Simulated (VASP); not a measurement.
# CoPd3 (Pm-3m) in VASP: notebook

Runs on CoPd3. Level: PBEsol. Tasks: single point.

Everything below comes from runs of VASP 6.6.1. Logs are shortened: lines on timing, memory, paths and dates and some standing lists are left out, and cuts for length are marked.

## (1) The crystal as given

The structure is cubic, space group Pm-3m (No. 221). The conventional cell has a = 3.850 Å, b = 3.850 Å, c = 3.850 Å, α = 90.00°, β = 90.00°, γ = 90.00°. Around Co (site symmetry m-3m) lie 12 Pd at 2.72 Å. Pd (site symmetry 4/mmm) is surrounded by 4 Co at 2.72 Å and 8 Pd at 2.72 Å.

The cell comes from a database or a generator and needn't be the stable form of this composition.

## (2) Single point, PBEsol, collinear spin, typed start

Input file INCAR:

```
PREC     = Accurate       # precision mode
ENCUT    = 520            # plane-wave cutoff, eV
EDIFF    = 1E-6           # SCF threshold, eV
ISMEAR   = -1             # smearing method
SIGMA    = 0.1            # smearing width, eV
LREAL    = False          # projectors in reciprocal space
LASPH    = True           # aspherical terms in the spheres
NELM     = 150            # most SCF steps
ALGO     = Normal         # electronic algorithm
ISIF     = 2              # what is computed and relaxed
LWAVE    = False          # write WAVECAR
LCHARG   = False          # write CHGCAR
ISPIN    = 2              # spin polarisation
MAGMOM   = 2.5 0 0 0      # initial moments
LORBIT   = 11             # projections on sites
LMAXMIX  = 4              # l up to which the mixer works
GGA      = PS             # functional
NBANDS   = 32             # bands
```

Input file KPOINTS:

```
Automatic mesh
0
Gamma
  6 6 6
```

Input file POSCAR:

```
CoPd3
1.0
    3.8503750000      0.0000000000      0.0000000000
    0.0000000000      3.8503750000      0.0000000000
    0.0000000000      0.0000000000      3.8503750000
Co Pd
1 3
Direct
    0.0000000000      0.0000000000      0.0000000000
    0.0000000000      0.5000000000      0.5000000000
    0.5000000000      0.0000000000      0.5000000000
    0.5000000000      0.5000000000      0.0000000000
```

Potentials or basis: VASP PAW PBE potentials, release 64 (Co, Pd).

Command:

```bash
cat potpaw_PBE.64/Co/POTCAR potpaw_PBE.64/Pd/POTCAR > POTCAR
mpirun -np 1 vasp_std > vasp.out
```

OUTCAR:

```text
PREC = Accurate
   ENCUT = 520
   EDIFF = 1E-6
   ISMEAR = -1
   LREAL = False
   LASPH = True
   NELM = 150
   ISIF = 2
   ISPIN = 2
   LORBIT = 11
   GGA = PS

 ion  position               nearest neighbor table
   1  0.000  0.000  0.000-   2 2.72   3 2.72   4 2.72   2 2.72   3 2.72   2 2.72   4 2.72   2 2.72
                             3 2.72   4 2.72   3 2.72   4 2.72
   2  0.000  0.500  0.500-   1 2.72   3 2.72   4 2.72   1 2.72   4 2.72   1 2.72   3 2.72   1 2.72
                             3 2.72   4 2.72   4 2.72   3 2.72
   3  0.500  0.000  0.500-   1 2.72   2 2.72   4 2.72   1 2.72   4 2.72   2 2.72   4 2.72   4 2.72
                             1 2.72   2 2.72   1 2.72   2 2.72
   4  0.500  0.500  0.000-   1 2.72   2 2.72   3 2.72   2 2.72   3 2.72   1 2.72   3 2.72   3 2.72
                             1 2.72   2 2.72   2 2.72   1 2.72

  LATTYP: Found a simple cubic cell.
 ALAT       =     3.8503750000

  Lattice vectors:

 A1 = (   3.8503750000,   0.0000000000,   0.0000000000)
 A2 = (   0.0000000000,   3.8503750000,   0.0000000000)
 A3 = (   0.0000000000,   0.0000000000,   3.8503750000)

Analysis of symmetry for initial positions (statically):
=====================================================================
 Subroutine PRICEL returns:
 Original cell was already a primitive cell.

 Routine SETGRP: Setting up the symmetry group for a
 simple cubic supercell.

 Subroutine GETGRP returns: Found 48 space group operations
 (whereof 48 operations were pure point group operations)
 out of a pool of 48 trial point group operations.

The static configuration has the point symmetry O_h .

Analysis of symmetry for dynamics (positions and initial velocities):
=====================================================================
 Subroutine PRICEL returns:
 Original cell was already a primitive cell.

 Routine SETGRP: Setting up the symmetry group for a
 simple cubic supercell.

 Subroutine GETGRP returns: Found 48 space group operations
 (whereof 48 operations were pure point group operations)
 out of a pool of 48 trial point group operations.

The dynamic configuration has the point symmetry O_h .

Analysis of structural, dynamic, and magnetic symmetry:
=====================================================================
 Subroutine PRICEL returns:
 Original cell was already a primitive cell.

 Routine SETGRP: Setting up the symmetry group for a
 simple cubic supercell.

 Subroutine GETGRP returns: Found 48 space group operations
 (whereof 48 operations were pure point group operations)
 out of a pool of 48 trial point group operations.

The overall configuration has the point symmetry O_h .

 Subroutine INISYM returns: Found 48 space group operations
 (whereof 48 operations are pure point group operations),
 and found     1 'primitive' translations

----------------------------------------------------------------------------------------

                                     Primitive cell

  volume of cell :      57.0833

  direct lattice vectors                    reciprocal lattice vectors
     3.850375000  0.000000000  0.000000000     0.259714963  0.000000000  0.000000000
     0.000000000  3.850375000  0.000000000     0.000000000  0.259714963  0.000000000
     0.000000000  0.000000000  3.850375000     0.000000000  0.000000000  0.259714963

  length of vectors
     3.850375000  3.850375000  3.850375000     0.259714963  0.259714963  0.259714963

  position of ions in fractional coordinates (direct lattice)
     0.000000000  0.000000000  0.000000000
     0.000000000  0.500000000  0.500000000
     0.500000000  0.000000000  0.500000000
     0.500000000  0.500000000  0.000000000

  ion indices of the primitive-cell ions
   primitive index   ion index
                 1           1
                 2           2
                 3           3
                 4           4

----------------------------------------------------------------------------------------

 KPOINTS: Automatic mesh

Automatic generation of k-mesh.
 Grid dimensions read from file:
 generate k-points for:    6    6    6

 Generating k-lattice:

  Cartesian coordinates                     Fractional coordinates (reciprocal lattice)
     0.043285827  0.000000000  0.000000000     0.166666667  0.000000000  0.000000000
     0.000000000  0.043285827  0.000000000     0.000000000  0.166666667  0.000000000
     0.000000000  0.000000000  0.043285827     0.000000000  0.000000000  0.166666667

  Length of vectors
     0.043285827  0.043285827  0.043285827

  Shift w.r.t. Gamma in fractional coordinates (k-lattice)
     0.000000000  0.000000000  0.000000000

 Subroutine IBZKPT returns following result:
 ===========================================

 Found     20 irreducible k-points:

 Following reciprocal coordinates:
            Coordinates               Weight
  0.000000  0.000000  0.000000      1.000000
  0.166667  0.000000  0.000000      6.000000
  0.333333  0.000000  0.000000      6.000000
  0.500000  0.000000  0.000000      3.000000
  0.166667  0.166667  0.000000     12.000000
  0.333333  0.166667  0.000000     24.000000
[... 12 lines left out ...]
  0.500000  0.500000  0.333333      6.000000
  0.500000  0.500000  0.500000      1.000000
   k-points           NKPTS =     20   k-points in BZ     NKDIM =     20   number of bands    NBANDS=     32
   number of dos      NEDOS =    301   number of ions     NIONS =      4
   total plane-waves  NPLWV =  27000
   dimension x,y,z NGX =    30 NGY =   30 NGZ =   30
   dimension x,y,z NGXF=    60 NGYF=   60 NGZF=   60
   ions per type =               1   3
   NGX,Y,Z   is equivalent  to a cutoff of  12.95, 12.95, 12.95 a.u.
   NGXF,Y,Z  is equivalent  to a cutoff of  25.91, 25.91, 25.91 a.u.
 SYSTEM =  unknown system
   PREC   = accura    normal or accurate (medium, high low for compatibility)
   ISTART =      0    job   : 0-new  1-cont  2-samecut
   ICHARG =      2    charge: 1-file 2-atom 10-const
   ISPIN  =      2    spin polarized calculation?
   LNONCOLLINEAR =      F non collinear calculations
   LSORBIT =      F    spin-orbit coupling
   LASPH  =      T    aspherical Exc in radial PAW
   ENCUT  =  520.0 eV  38.22 Ry    6.18 a.u.   7.16  7.16  7.16*2*pi/ulx,y,z
   NELM   =    150;   NELMIN=  2; NELMDL= -5     # of ELM steps
   EDIFF  = 0.1E-05   stopping-criterion for ELM
   LREAL  =      F    real-space projection
   EDIFFG = 0.1E-04   stopping-criterion for IOM
   NSW    =      0    number of steps for IOM
   IBRION =     -1    ionic relax: 0-MD 1-quasi-New 2-CG
   NFREE  =      0    steps in history (QN), initial steepest desc. (CG)
   ISIF   =      2    stress and relaxation
   ISYM   =      2    0-nonsym 1-usesym 2-fastsym
   POTIM  = 0.5000    time-step for ionic-motion
   TEBEG  =    0.0;   TEEND  =   0.0 temperature during run
   PSTRESS=    0.0 pullay stress
   NELECT =      39.0000    total number of electrons
   NUPDOWN=      -1.0000    fix difference up-down
   EMIN   =  10.00;   EMAX   =-10.00  energy-range for DOS
   EFERMI =   0.00;   METHOD = LEGACY
   ISMEAR =    -1;   SIGMA  =   0.10  broadening in eV -4-tet -1-fermi 0-gaus
   EFERMI_NEDOS =   21; number of points for ismear=-14 and -15
   IALGO  =     38    algorithm
   IMIX   =      4    mixing-type and parameters
     AMIX     =   0.40;   BMIX     =  1.00
     AMIX_MAG =   1.60;   BMIX_MAG =  1.00
  volume/ion in A,a.u.               =      14.27        96.30
  Fermi-wavevector in a.u.,A,eV,Ry     =   1.441872  2.724743 28.286438  2.078995
  Thomas-Fermi vector in A             =   2.560455
   LORBIT       =     11    0 simple, 1 ext, 2 COOP (PROOUT), +10 PAW based schemes
   GGA     = PS    functional components
   LHFCALC =     F    Hartree Fock is set to
   AEXX    =    0.0000 exact exchange contribution
   IVDW    =     0    specifies the selected vdW correction
   LEPSILON=     F    determine dielectric tensor
   LRPA    =     F    only Hartree local field effects (RPA)
 spin polarized calculation
  energy-cutoff  :      520.00
  volume of cell :       57.08
 maximum number of plane-waves:      1568
 NGX is ok and might be reduce to    30
   NGX = 15   NGY = 15   NGZ = 15

 number of electron      39.0000015 magnetization       2.7812207

 Free energy of the ion-electron system (eV)
  ---------------------------------------------------
  ext. energy  EPLUGINS =         0.00000000
  ---------------------------------------------------
  free energy    TOTEN  =       -25.42933361 eV

  energy without entropy =      -25.20730458  energy(sigma->0) =      -25.31831909

 E-fermi :   9.4904     XC(G=0): -13.2050

 val. band max:        9.4622101790   @ k =   0.5000   0.5000   0.5000
 cond. band min:       9.4963833020   @ k =   0.5000   0.3333   0.1667
 fundamental gap:      0.0341731230
 Fermi energy:         9.4904159561

 spin component 1

 k-point     1 :       0.0000    0.0000    0.0000
  band No.  band energies     occupation
      1       1.7974      1.00000
      2       3.5736      1.00000
      3       4.2064      1.00000
      4       4.2064      1.00000
      5       4.2804      1.00000
      6       4.2804      1.00000
[... 23 lines left out ...]
     30      21.6462      0.00000
     31      23.1488      0.00000

 k-point     2 :       0.1667    0.0000    0.0000
  band No.  band energies     occupation
      1       2.1284      1.00000
      2       3.7754      1.00000
      3       4.3144      1.00000
      4       4.3959      1.00000
      5       4.4255      1.00000
      6       4.4568      1.00000
[... 604 lines left out ...]
 k-point    20 :       0.5000    0.5000    0.5000
  band No.  band energies     occupation
      1       3.5671      1.00000
      2       4.1375      1.00000
      3       4.1375      1.00000
      4       4.1375      1.00000
      5       6.2336      1.00000
      6       6.2336      1.00000
[... 23 lines left out ...]
     30      26.5317      0.00000
     31      26.5317      0.00000
 Fermi energy:         9.4904159561

 spin component 2

 k-point     1 :       0.0000    0.0000    0.0000
  band No.  band energies     occupation
      1       1.8413      1.00000
      2       3.6984      1.00000
      3       4.5363      1.00000
      4       4.5363      1.00000
      5       4.5814      1.00000
      6       4.5814      1.00000
[... 23 lines left out ...]
     30      21.7973      0.00000
     31      23.1247      0.00000

 k-point     2 :       0.1667    0.0000    0.0000
  band No.  band energies     occupation
      1       2.1731      1.00000
      2       3.9004      1.00000
      3       4.6188      1.00000
      4       4.6900      1.00000
      5       4.7561      1.00000
      6       4.7561      1.00000
[... 604 lines left out ...]
 k-point    20 :       0.5000    0.5000    0.5000
  band No.  band energies     occupation
      1       3.7631      1.00000
      2       4.3969      1.00000
      3       4.3969      1.00000
      4       4.3969      1.00000
      5       6.4129      1.00000
      6       6.4129      1.00000
[... 23 lines left out ...]
     30      26.4730      0.00000
     31      26.4730      0.00000
 [bands above 31 left out]

------------------------ aborting loop because EDIFF is reached ----------------------------------------

  FORCE on cell =-STRESS in cart. coord.  units (eV):
  Direction    XX          YY          ZZ          XY          YZ          ZX
  --------------------------------------------------------------------------------------
  -------------------------------------------------------------------------------------
  Total       -2.5884099     -2.5884099     -2.5884099      0.0000000      0.0000000     -0.0000000
  in kB      -72.6498210    -72.6498210    -72.6498210      0.0000000      0.0000000     -0.0000000
  external PRESSURE =     -72.6498210 kB  Pullay stress =       0.0000000 kB

 VOLUME and BASIS-vectors are now :
 -----------------------------------------------------------------------------
  energy-cutoff  :      520.00
  volume of cell :       57.08
      direct lattice vectors                 reciprocal lattice vectors
     3.850375000  0.000000000  0.000000000     0.259714963  0.000000000  0.000000000
     0.000000000  3.850375000  0.000000000     0.000000000  0.259714963  0.000000000
     0.000000000  0.000000000  3.850375000     0.000000000  0.000000000  0.259714963

 POSITION                                       TOTAL-FORCE (eV/Angst)
 -----------------------------------------------------------------------------------
      0.00000      0.00000      0.00000         0.000000      0.000000      0.000000
      0.00000      1.92519      1.92519         0.000000      0.000000      0.000000
      1.92519      0.00000      1.92519         0.000000      0.000000      0.000000
      1.92519      1.92519      0.00000         0.000000      0.000000      0.000000
 -----------------------------------------------------------------------------------
    total drift:                                0.000000      0.000000     -0.000000

  FREE ENERGIE OF THE ION-ELECTRON SYSTEM (eV)
  ---------------------------------------------------
  free  energy   TOTEN  =       -25.4293336116 eV

  energy  without entropy=      -25.2073045764  energy(sigma->0) =      -25.31831909

 total charge

# of ion       s       p       d       tot
------------------------------------------
    1        0.400   0.356   7.138   7.894
    2        0.498   0.507   8.468   9.473
    3        0.498   0.507   8.468   9.473
    4        0.498   0.507   8.468   9.473
--------------------------------------------------
tot          1.896   1.877  32.542  36.314

 magnetization (x)

# of ion       s       p       d       tot
------------------------------------------
    1        0.002   0.003   1.995   2.001
    2       -0.012  -0.030   0.305   0.263
    3       -0.012  -0.030   0.305   0.263
    4       -0.012  -0.030   0.305   0.263
--------------------------------------------------
tot         -0.033  -0.088   2.910   2.789
```

Run time: 68 s. Hardware: 1 thread of Intel Xeon Platinum 8488C (Sapphire Rapids), shared host; peak memory 0.22 GiB.

Results:

```
Free energy                                           : -25.4293 eV
Pressure                                              : -7.3 GPa
Band gap on the k mesh                                : none (metal or under the smearing width)
Net moment                                            : 2.78 μB per cell
Site moments                                          : Co +2.00; Pd +0.26 μB
Valence electrons inside the program's atomic spheres : Co 7.89; Pd 9.47
```

Levels at points of the mesh, in eV from the Fermi level:
Spin up:
```
           k point  band 18  band 19  band 20  band 21  band 22  band 23  band 24  band 25
(0.00, 0.00, 0.00)    -0.28     0.07     0.07     0.07     2.72     2.72     2.72     9.59
(0.50, 0.00, 0.00)    -1.59    -1.41    -0.91    -0.78     0.07     8.01     8.01     8.11
(0.50, 0.50, 0.00)    -1.85    -1.59    -1.53     1.01     1.18     2.00     2.00    10.75
(0.50, 0.50, 0.50)    -0.26    -0.26    -0.26     0.28     0.28     0.28     0.81     5.96
```
Spin down:
| k point | band 16 | band 17 | band 18 | band 19 | band 20 | band 21 |
| --- | --- | --- | --- | --- | --- | --- |
| (0.00, 0.00, 0.00) | 0.32 | 0.41 | 0.41 | 0.73 | 0.73 | 0.73 |
| (0.50, 0.00, 0.00) | -0.71 | -0.44 | -0.44 | -0.25 | 0.06 | 0.32 |
| (0.50, 0.50, 0.00) | -1.36 | -1.29 | -0.33 | -0.26 | -0.26 | 1.93 |
| (0.50, 0.50, 0.50) | 0.32 | 0.32 | 0.32 | 0.45 | 0.45 | 0.45 |

Caveat: the PAW data sets were made with another functional, which shifts forces and pressure a little.

(Part 1 of 2 ends here.)
